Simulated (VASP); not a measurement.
# YbZn (Pm-3m) in VASP: a series of runs

Runs on YbZn. Level: LDA. Tasks: single point.

Everything below comes from runs of VASP 6.6.1. Logs are shortened: lines on timing, memory, paths and dates and some standing lists are left out, and cuts for length are marked.

### 1 The structure

Symmetry: Pm-3m, No. 221, cubic system. Conventional cell: a = 3.659 Å, b = 3.659 Å, c = 3.659 Å, α = 90.00°, β = 90.00°, γ = 90.00°. Yb (site symmetry m-3m) has 8 Zn at 3.17 Å as nearest neighbours. Around Zn (site symmetry m-3m) lie 8 Yb at 3.17 Å.

### 2 Single point, LDA

Contents of INCAR:

```
PREC = Accurate ; ENCUT = 520
EDIFF = 1E-6 ; ISMEAR = 0
SIGMA = 0.15 ; LREAL = False
LASPH = True ; NELM = 100
ALGO = Normal ; ISIF = 2
LWAVE = False ; LCHARG = False
GGA = CA ; NBANDS = 25
```

Contents of KPOINTS:

```
Automatic mesh
0
Gamma
  6 6 6
```

Contents of POSCAR:

```
YbZn
1.0
    3.6589930957      0.0000000000      0.0000000000
    0.0000000000      3.6589930957      0.0000000000
    0.0000000000      0.0000000000      3.6589930957
Yb Zn
1 1
Direct
    0.0000000000      0.0000000000      0.0000000000
    0.5000000000      0.5000000000      0.5000000000
```

Potentials or basis: VASP PAW PBE potentials, release 64 (Yb, Zn).

On the command line:

```sh
cat potpaw_PBE.64/Yb/POTCAR potpaw_PBE.64/Zn/POTCAR > POTCAR
mpirun -np 1 vasp_std > vasp.out
```

OUTCAR:

```text
PREC = Accurate
   ENCUT = 520
   EDIFF = 1E-6
   ISMEAR = 0
   LREAL = False
   LASPH = True
   NELM = 100
   ISIF = 2
   GGA = CA

 ion  position               nearest neighbor table
   1  0.000  0.000  0.000-   2 3.17   2 3.17   2 3.17   2 3.17   2 3.17   2 3.17   2 3.17   2 3.17

   2  0.500  0.500  0.500-   1 3.17   1 3.17   1 3.17   1 3.17   1 3.17   1 3.17   1 3.17   1 3.17

  LATTYP: Found a simple cubic cell.
 ALAT       =     3.6589930957

  Lattice vectors:

 A1 = (   3.6589930957,   0.0000000000,   0.0000000000)
 A2 = (   0.0000000000,   3.6589930957,   0.0000000000)
 A3 = (   0.0000000000,   0.0000000000,   3.6589930957)

Analysis of symmetry for initial positions (statically):
=====================================================================
 Subroutine PRICEL returns:
 Original cell was already a primitive cell.

 Routine SETGRP: Setting up the symmetry group for a
 simple cubic supercell.

 Subroutine GETGRP returns: Found 48 space group operations
 (whereof 48 operations were pure point group operations)
 out of a pool of 48 trial point group operations.

The static configuration has the point symmetry O_h .

Analysis of symmetry for dynamics (positions and initial velocities):
=====================================================================
 Subroutine PRICEL returns:
 Original cell was already a primitive cell.

 Routine SETGRP: Setting up the symmetry group for a
 simple cubic supercell.

 Subroutine GETGRP returns: Found 48 space group operations
 (whereof 48 operations were pure point group operations)
 out of a pool of 48 trial point group operations.

The dynamic configuration has the point symmetry O_h .

 Subroutine INISYM returns: Found 48 space group operations
 (whereof 48 operations are pure point group operations),
 and found     1 'primitive' translations

----------------------------------------------------------------------------------------

                                     Primitive cell

  volume of cell :      48.9874

  direct lattice vectors                    reciprocal lattice vectors
     3.658993096  0.000000000  0.000000000     0.273299231  0.000000000  0.000000000
     0.000000000  3.658993096  0.000000000     0.000000000  0.273299231  0.000000000
     0.000000000  0.000000000  3.658993096     0.000000000  0.000000000  0.273299231

  length of vectors
     3.658993096  3.658993096  3.658993096     0.273299231  0.273299231  0.273299231

  position of ions in fractional coordinates (direct lattice)
     0.000000000  0.000000000  0.000000000
     0.500000000  0.500000000  0.500000000

  ion indices of the primitive-cell ions
   primitive index   ion index
                 1           1
                 2           2

----------------------------------------------------------------------------------------

 KPOINTS: Automatic mesh

Automatic generation of k-mesh.
 Grid dimensions read from file:
 generate k-points for:    6    6    6

 Generating k-lattice:

  Cartesian coordinates                     Fractional coordinates (reciprocal lattice)
     0.045549872  0.000000000  0.000000000     0.166666667  0.000000000  0.000000000
     0.000000000  0.045549872  0.000000000     0.000000000  0.166666667  0.000000000
     0.000000000  0.000000000  0.045549872     0.000000000  0.000000000  0.166666667

  Length of vectors
     0.045549872  0.045549872  0.045549872

  Shift w.r.t. Gamma in fractional coordinates (k-lattice)
     0.000000000  0.000000000  0.000000000

 Subroutine IBZKPT returns following result:
 ===========================================

 Found     20 irreducible k-points:

 Following reciprocal coordinates:
            Coordinates               Weight
  0.000000  0.000000  0.000000      1.000000
  0.166667  0.000000  0.000000      6.000000
  0.333333  0.000000  0.000000      6.000000
  0.500000  0.000000  0.000000      3.000000
  0.166667  0.166667  0.000000     12.000000
  0.333333  0.166667  0.000000     24.000000
[... 12 lines left out ...]
  0.500000  0.500000  0.333333      6.000000
  0.500000  0.500000  0.500000      1.000000
   k-points           NKPTS =     20   k-points in BZ     NKDIM =     20   number of bands    NBANDS=     25
   number of dos      NEDOS =    301   number of ions     NIONS =      2
   total plane-waves  NPLWV =  21952
   dimension x,y,z NGX =    28 NGY =   28 NGZ =   28
   dimension x,y,z NGXF=    56 NGYF=   56 NGZF=   56
   ions per type =               1   1
   NGX,Y,Z   is equivalent  to a cutoff of  12.72, 12.72, 12.72 a.u.
   NGXF,Y,Z  is equivalent  to a cutoff of  25.44, 25.44, 25.44 a.u.
 SYSTEM =  unknown system
   PREC   = accura    normal or accurate (medium, high low for compatibility)
   ISTART =      0    job   : 0-new  1-cont  2-samecut
   ICHARG =      2    charge: 1-file 2-atom 10-const
   ISPIN  =      1    spin polarized calculation?
   LNONCOLLINEAR =      F non collinear calculations
   LSORBIT =      F    spin-orbit coupling
   LASPH  =      T    aspherical Exc in radial PAW
   ENCUT  =  520.0 eV  38.22 Ry    6.18 a.u.   6.80  6.80  6.80*2*pi/ulx,y,z
   NELM   =    100;   NELMIN=  2; NELMDL= -5     # of ELM steps
   EDIFF  = 0.1E-05   stopping-criterion for ELM
[... 8 lines left out ...]
   TEBEG  =    0.0;   TEEND  =   0.0 temperature during run
   PSTRESS=    0.0 pullay stress
   NELECT =      36.0000    total number of electrons
   NUPDOWN=      -1.0000    fix difference up-down
   EMIN   =  10.00;   EMAX   =-10.00  energy-range for DOS
   EFERMI =   0.00;   METHOD = LEGACY
   ISMEAR =     0;   SIGMA  =   0.15  broadening in eV -4-tet -1-fermi 0-gaus
   EFERMI_NEDOS =   21; number of points for ismear=-14 and -15
   IALGO  =     38    algorithm
   IMIX   =      4    mixing-type and parameters
     AMIX     =   0.40;   BMIX     =  1.00
     AMIX_MAG =   1.60;   BMIX_MAG =  1.00
  volume/ion in A,a.u.               =      24.49       165.29
  Fermi-wavevector in a.u.,A,eV,Ry     =   1.477341  2.791770 29.695210  2.182536
  Thomas-Fermi vector in A             =   2.591757
   LORBIT       =      0    0 simple, 1 ext, 2 COOP (PROOUT), +10 PAW based schemes
   GGA     = CA    functional components
   LHFCALC =     F    Hartree Fock is set to
   AEXX    =    0.0000 exact exchange contribution
   IVDW    =     0    specifies the selected vdW correction
   LEPSILON=     F    determine dielectric tensor
   LRPA    =     F    only Hartree local field effects (RPA)
 non-spin polarized calculation
 Gauss-broadening in eV      SIGMA  =   0.15
  energy-cutoff  :      520.00
  volume of cell :       48.99
 maximum number of plane-waves:      1357
 NGX is ok and might be reduce to    28
   NGX = 13   NGY = 13   NGZ = 13

 number of electron      35.9999964 magnetization

 Free energy of the ion-electron system (eV)
  ---------------------------------------------------
  ext. energy  EPLUGINS =         0.00000000
  ---------------------------------------------------
  free energy    TOTEN  =        -6.57371898 eV

  energy without entropy =       -6.55355367  energy(sigma->0) =       -6.56363633

 E-fermi :   1.5403     XC(G=0): -10.6615

 val. band max:        1.4501820137   @ k =   0.5000   0.5000   0.1667
 cond. band min:       1.6578072277   @ k =   0.5000   0.5000   0.0000
 fundamental gap:      0.2076252140
 Fermi energy:         1.5403132461

 k-point     1 :       0.0000    0.0000    0.0000
  band No.  band energies     occupation
      1     -49.7442      2.00000
      2     -22.1641      2.00000
      3     -22.1641      2.00000
      4     -22.1641      2.00000
      5      -5.5765      2.00000
      6      -5.5765      2.00000
[... 17 lines left out ...]
     24       7.2071      0.00000
     25       7.2071      0.00000

 k-point     2 :       0.1667    0.0000    0.0000
  band No.  band energies     occupation
      1     -49.7424      2.00000
      2     -22.2211      2.00000
      3     -22.1593      2.00000
      4     -22.1593      2.00000
      5      -5.5666      2.00000
      6      -5.5418      2.00000
[... 17 lines left out ...]
     24       8.4138      0.00000
     25       8.4138      0.00000

 k-point     3 :       0.3333    0.0000    0.0000
  band No.  band energies     occupation
      1     -49.7389      2.00000
      2     -22.3327      2.00000
      3     -22.1497      2.00000
      4     -22.1497      2.00000
      5      -5.5470      2.00000
      6      -5.4763      2.00000
[... 17 lines left out ...]
     24      10.1551      0.00000
     25      10.1816      0.00000

 k-point     4 :       0.5000    0.0000    0.0000
  band No.  band energies     occupation
      1     -49.7372      2.00000
      2     -22.3875      2.00000
      3     -22.1449      2.00000
      4     -22.1449      2.00000
      5      -5.5372      2.00000
      6      -5.4594      2.00000
[... 17 lines left out ...]
     24       9.7217      0.00000
     25      10.5276      0.00000

 k-point     5 :       0.1667    0.1667    0.0000
  band No.  band energies     occupation
      1     -49.7407      2.00000
      2     -22.2184      2.00000
      3     -22.2125      2.00000
      4     -22.1545      2.00000
      5      -5.5483      2.00000
      6      -5.5146      2.00000
[... 17 lines left out ...]
     24       7.4777      0.00000
     25       9.4243      0.00000

 k-point     6 :       0.3333    0.1667    0.0000
  band No.  band energies     occupation
      1     -49.7372      2.00000
      2     -22.3255      2.00000
      3     -22.2040      2.00000
      4     -22.1448      2.00000
      5      -5.5301      2.00000
      6      -5.4908      2.00000
[... 17 lines left out ...]
     24       8.4045      0.00000
     25      10.7484      0.00000
[... 281 lines left out ...]
 k-point    17 :       0.3333    0.3333    0.3333
  band No.  band energies     occupation
      1     -49.7286      2.00000
      2     -22.2953      2.00000
      3     -22.2897      2.00000
      4     -22.2897      2.00000
      5      -5.5355      2.00000
      6      -5.4973      2.00000
[... 17 lines left out ...]
     24       9.8489      0.00000
     25       9.9148      0.00000

 k-point    18 :       0.5000    0.3333    0.3333
  band No.  band energies     occupation
      1     -49.7269      2.00000
      2     -22.3426      2.00000
      3     -22.2866      2.00000
      4     -22.2836      2.00000
      5      -5.5426      2.00000
      6      -5.5046      2.00000
[... 17 lines left out ...]
     24       8.8011      0.00000
     25      10.5848      0.00000

 k-point    19 :       0.5000    0.5000    0.3333
  band No.  band energies     occupation
      1     -49.7252      2.00000
      2     -22.3356      2.00000
      3     -22.3356      2.00000
      4     -22.2790      2.00000
      5      -5.5365      2.00000
      6      -5.5096      2.00000
[... 17 lines left out ...]
     24       8.8385      0.00000
     25       8.9179      0.00000

 k-point    20 :       0.5000    0.5000    0.5000
  band No.  band energies     occupation
      1     -49.7235      2.00000
      2     -22.3291      2.00000
      3     -22.3291      2.00000
      4     -22.3291      2.00000
      5      -5.5155      2.00000
      6      -5.5155      2.00000
[... 17 lines left out ...]
     24       8.8806      0.00000
     25       9.0605      0.00000

------------------------ aborting loop because EDIFF is reached ----------------------------------------

  FORCE on cell =-STRESS in cart. coord.  units (eV):
  Direction    XX          YY          ZZ          XY          YZ          ZX
  --------------------------------------------------------------------------------------
  -------------------------------------------------------------------------------------
  Total       -2.4489049     -2.4489049     -2.4489049      0.0000000      0.0000000     -0.0000000
  in kB      -80.0935839    -80.0935839    -80.0935839      0.0000000      0.0000000     -0.0000000
  external PRESSURE =     -80.0935839 kB  Pullay stress =       0.0000000 kB

 VOLUME and BASIS-vectors are now :
 -----------------------------------------------------------------------------
  energy-cutoff  :      520.00
  volume of cell :       48.99
      direct lattice vectors                 reciprocal lattice vectors
     3.658993096  0.000000000  0.000000000     0.273299231  0.000000000  0.000000000
     0.000000000  3.658993096  0.000000000     0.000000000  0.273299231  0.000000000
     0.000000000  0.000000000  3.658993096     0.000000000  0.000000000  0.273299231

 POSITION                                       TOTAL-FORCE (eV/Angst)
 -----------------------------------------------------------------------------------
      0.00000      0.00000      0.00000         0.000000      0.000000      0.000000
      1.82950      1.82950      1.82950         0.000000      0.000000      0.000000
 -----------------------------------------------------------------------------------
    total drift:                               -0.000000      0.000000      0.000000

  FREE ENERGIE OF THE ION-ELECTRON SYSTEM (eV)
  ---------------------------------------------------
  free  energy   TOTEN  =        -6.5737189845 eV

  energy  without entropy=       -6.5535536691  energy(sigma->0) =       -6.56363633
```

Run time: 18 s. Hardware: 1 thread of Intel Xeon 6975P-C (Granite Rapids), shared host; peak memory 0.16 GiB.

Results:

| Property | Result |
| --- | --- |
| Free energy | -6.5737 eV |
| Pressure | -8.0 GPa |
| Band gap on the k mesh | none (metal or under the smearing width) |

Levels at points of the mesh, in eV from the Fermi level:
| k point | band 14 | band 15 | band 16 | band 17 | band 18 | band 19 | band 20 | band 21 | band 22 | band 23 |
| --- | --- | --- | --- | --- | --- | --- | --- | --- | --- | --- |
| (0.00, 0.00, 0.00) | -0.39 | -0.39 | -0.39 | -0.35 | 1.02 | 1.02 | 4.64 | 4.64 | 4.64 | 5.67 |
| (0.50, 0.00, 0.00) | -0.37 | -0.37 | -0.36 | -0.31 | -0.31 | 1.61 | 2.30 | 2.30 | 5.85 | 6.81 |
| (0.50, 0.50, 0.00) | -0.39 | -0.39 | -0.33 | -0.30 | 0.12 | 0.12 | 0.46 | 3.97 | 3.97 | 6.86 |
| (0.50, 0.50, 0.50) | -0.38 | -0.38 | -0.38 | -0.34 | -0.34 | -0.34 | 0.22 | 5.03 | 5.03 | 5.03 |

Caveat: the PAW data sets were made with another functional, which shifts forces and pressure a little; without U or exact exchange the f levels are misplaced, which can shift volumes. Spin polarisation is off, so any magnetic state and its effect on volume and gap are missing.

### 3 Single point, LDA

This run uses another cell than the first one, of 23.90 Å³/atom, 0.976 times its volume.

Contents of INCAR:

```
PREC = Accurate
ENCUT = 520
EDIFF = 1E-7
ISMEAR = 0
SIGMA = 0.15
LREAL = False
LASPH = True
NELM = 100
ALGO = Normal
ISIF = 2
LWAVE = False
LCHARG = False
GGA = CA
NBANDS = 25
```

Contents of KPOINTS:

```
regular mesh
0
Gamma
  6 6 6
```

Contents of POSCAR:

```
YbZn
1.0
    3.6290000000      0.0000000000      0.0000000000
    0.0000000000      3.6290000000      0.0000000000
    0.0000000000      0.0000000000      3.6290000000
Yb Zn
1 1
Direct
    0.0000000000      0.0000000000      0.0000000000
    0.5000000000      0.5000000000      0.5000000000
```

Potentials or basis: VASP PAW PBE potentials, release 64 (Yb, Zn).

On the command line:

```sh
cat potpaw_PBE.64/Yb/POTCAR potpaw_PBE.64/Zn/POTCAR > POTCAR
mpirun -np 1 vasp_std > vasp.out
```

It took 18 s on 1 thread of Intel Xeon 6975P-C (Granite Rapids), shared host; peak memory 0.16 GiB.

Results (log left out):

```
Free energy            : -6.6246 eV
Pressure               : -6.5 GPa
Band gap on the k mesh : none (metal or under the smearing width)
```

Levels at points of the mesh, in eV from the Fermi level:
| k point | band 15 | band 16 | band 17 | band 18 | band 19 | band 20 | band 21 | band 22 |
| --- | --- | --- | --- | --- | --- | --- | --- | --- |
| (0.00, 0.00, 0.00) | -0.39 | -0.39 | -0.35 | 1.00 | 1.00 | 4.74 | 4.74 | 4.74 |
| (0.50, 0.00, 0.00) | -0.38 | -0.36 | -0.31 | -0.31 | 1.59 | 2.31 | 2.31 | 5.95 |
| (0.50, 0.50, 0.00) | -0.39 | -0.33 | -0.30 | 0.14 | 0.14 | 0.48 | 4.02 | 4.02 |
| (0.50, 0.50, 0.50) | -0.38 | -0.38 | -0.34 | -0.34 | -0.34 | 0.27 | 5.16 | 5.16 |

Caveat: the PAW data sets were made with another functional, which shifts forces and pressure a little; without U or exact exchange the f levels are misplaced, which can shift volumes. Spin polarisation is off, so any magnetic state and its effect on volume and gap are missing.
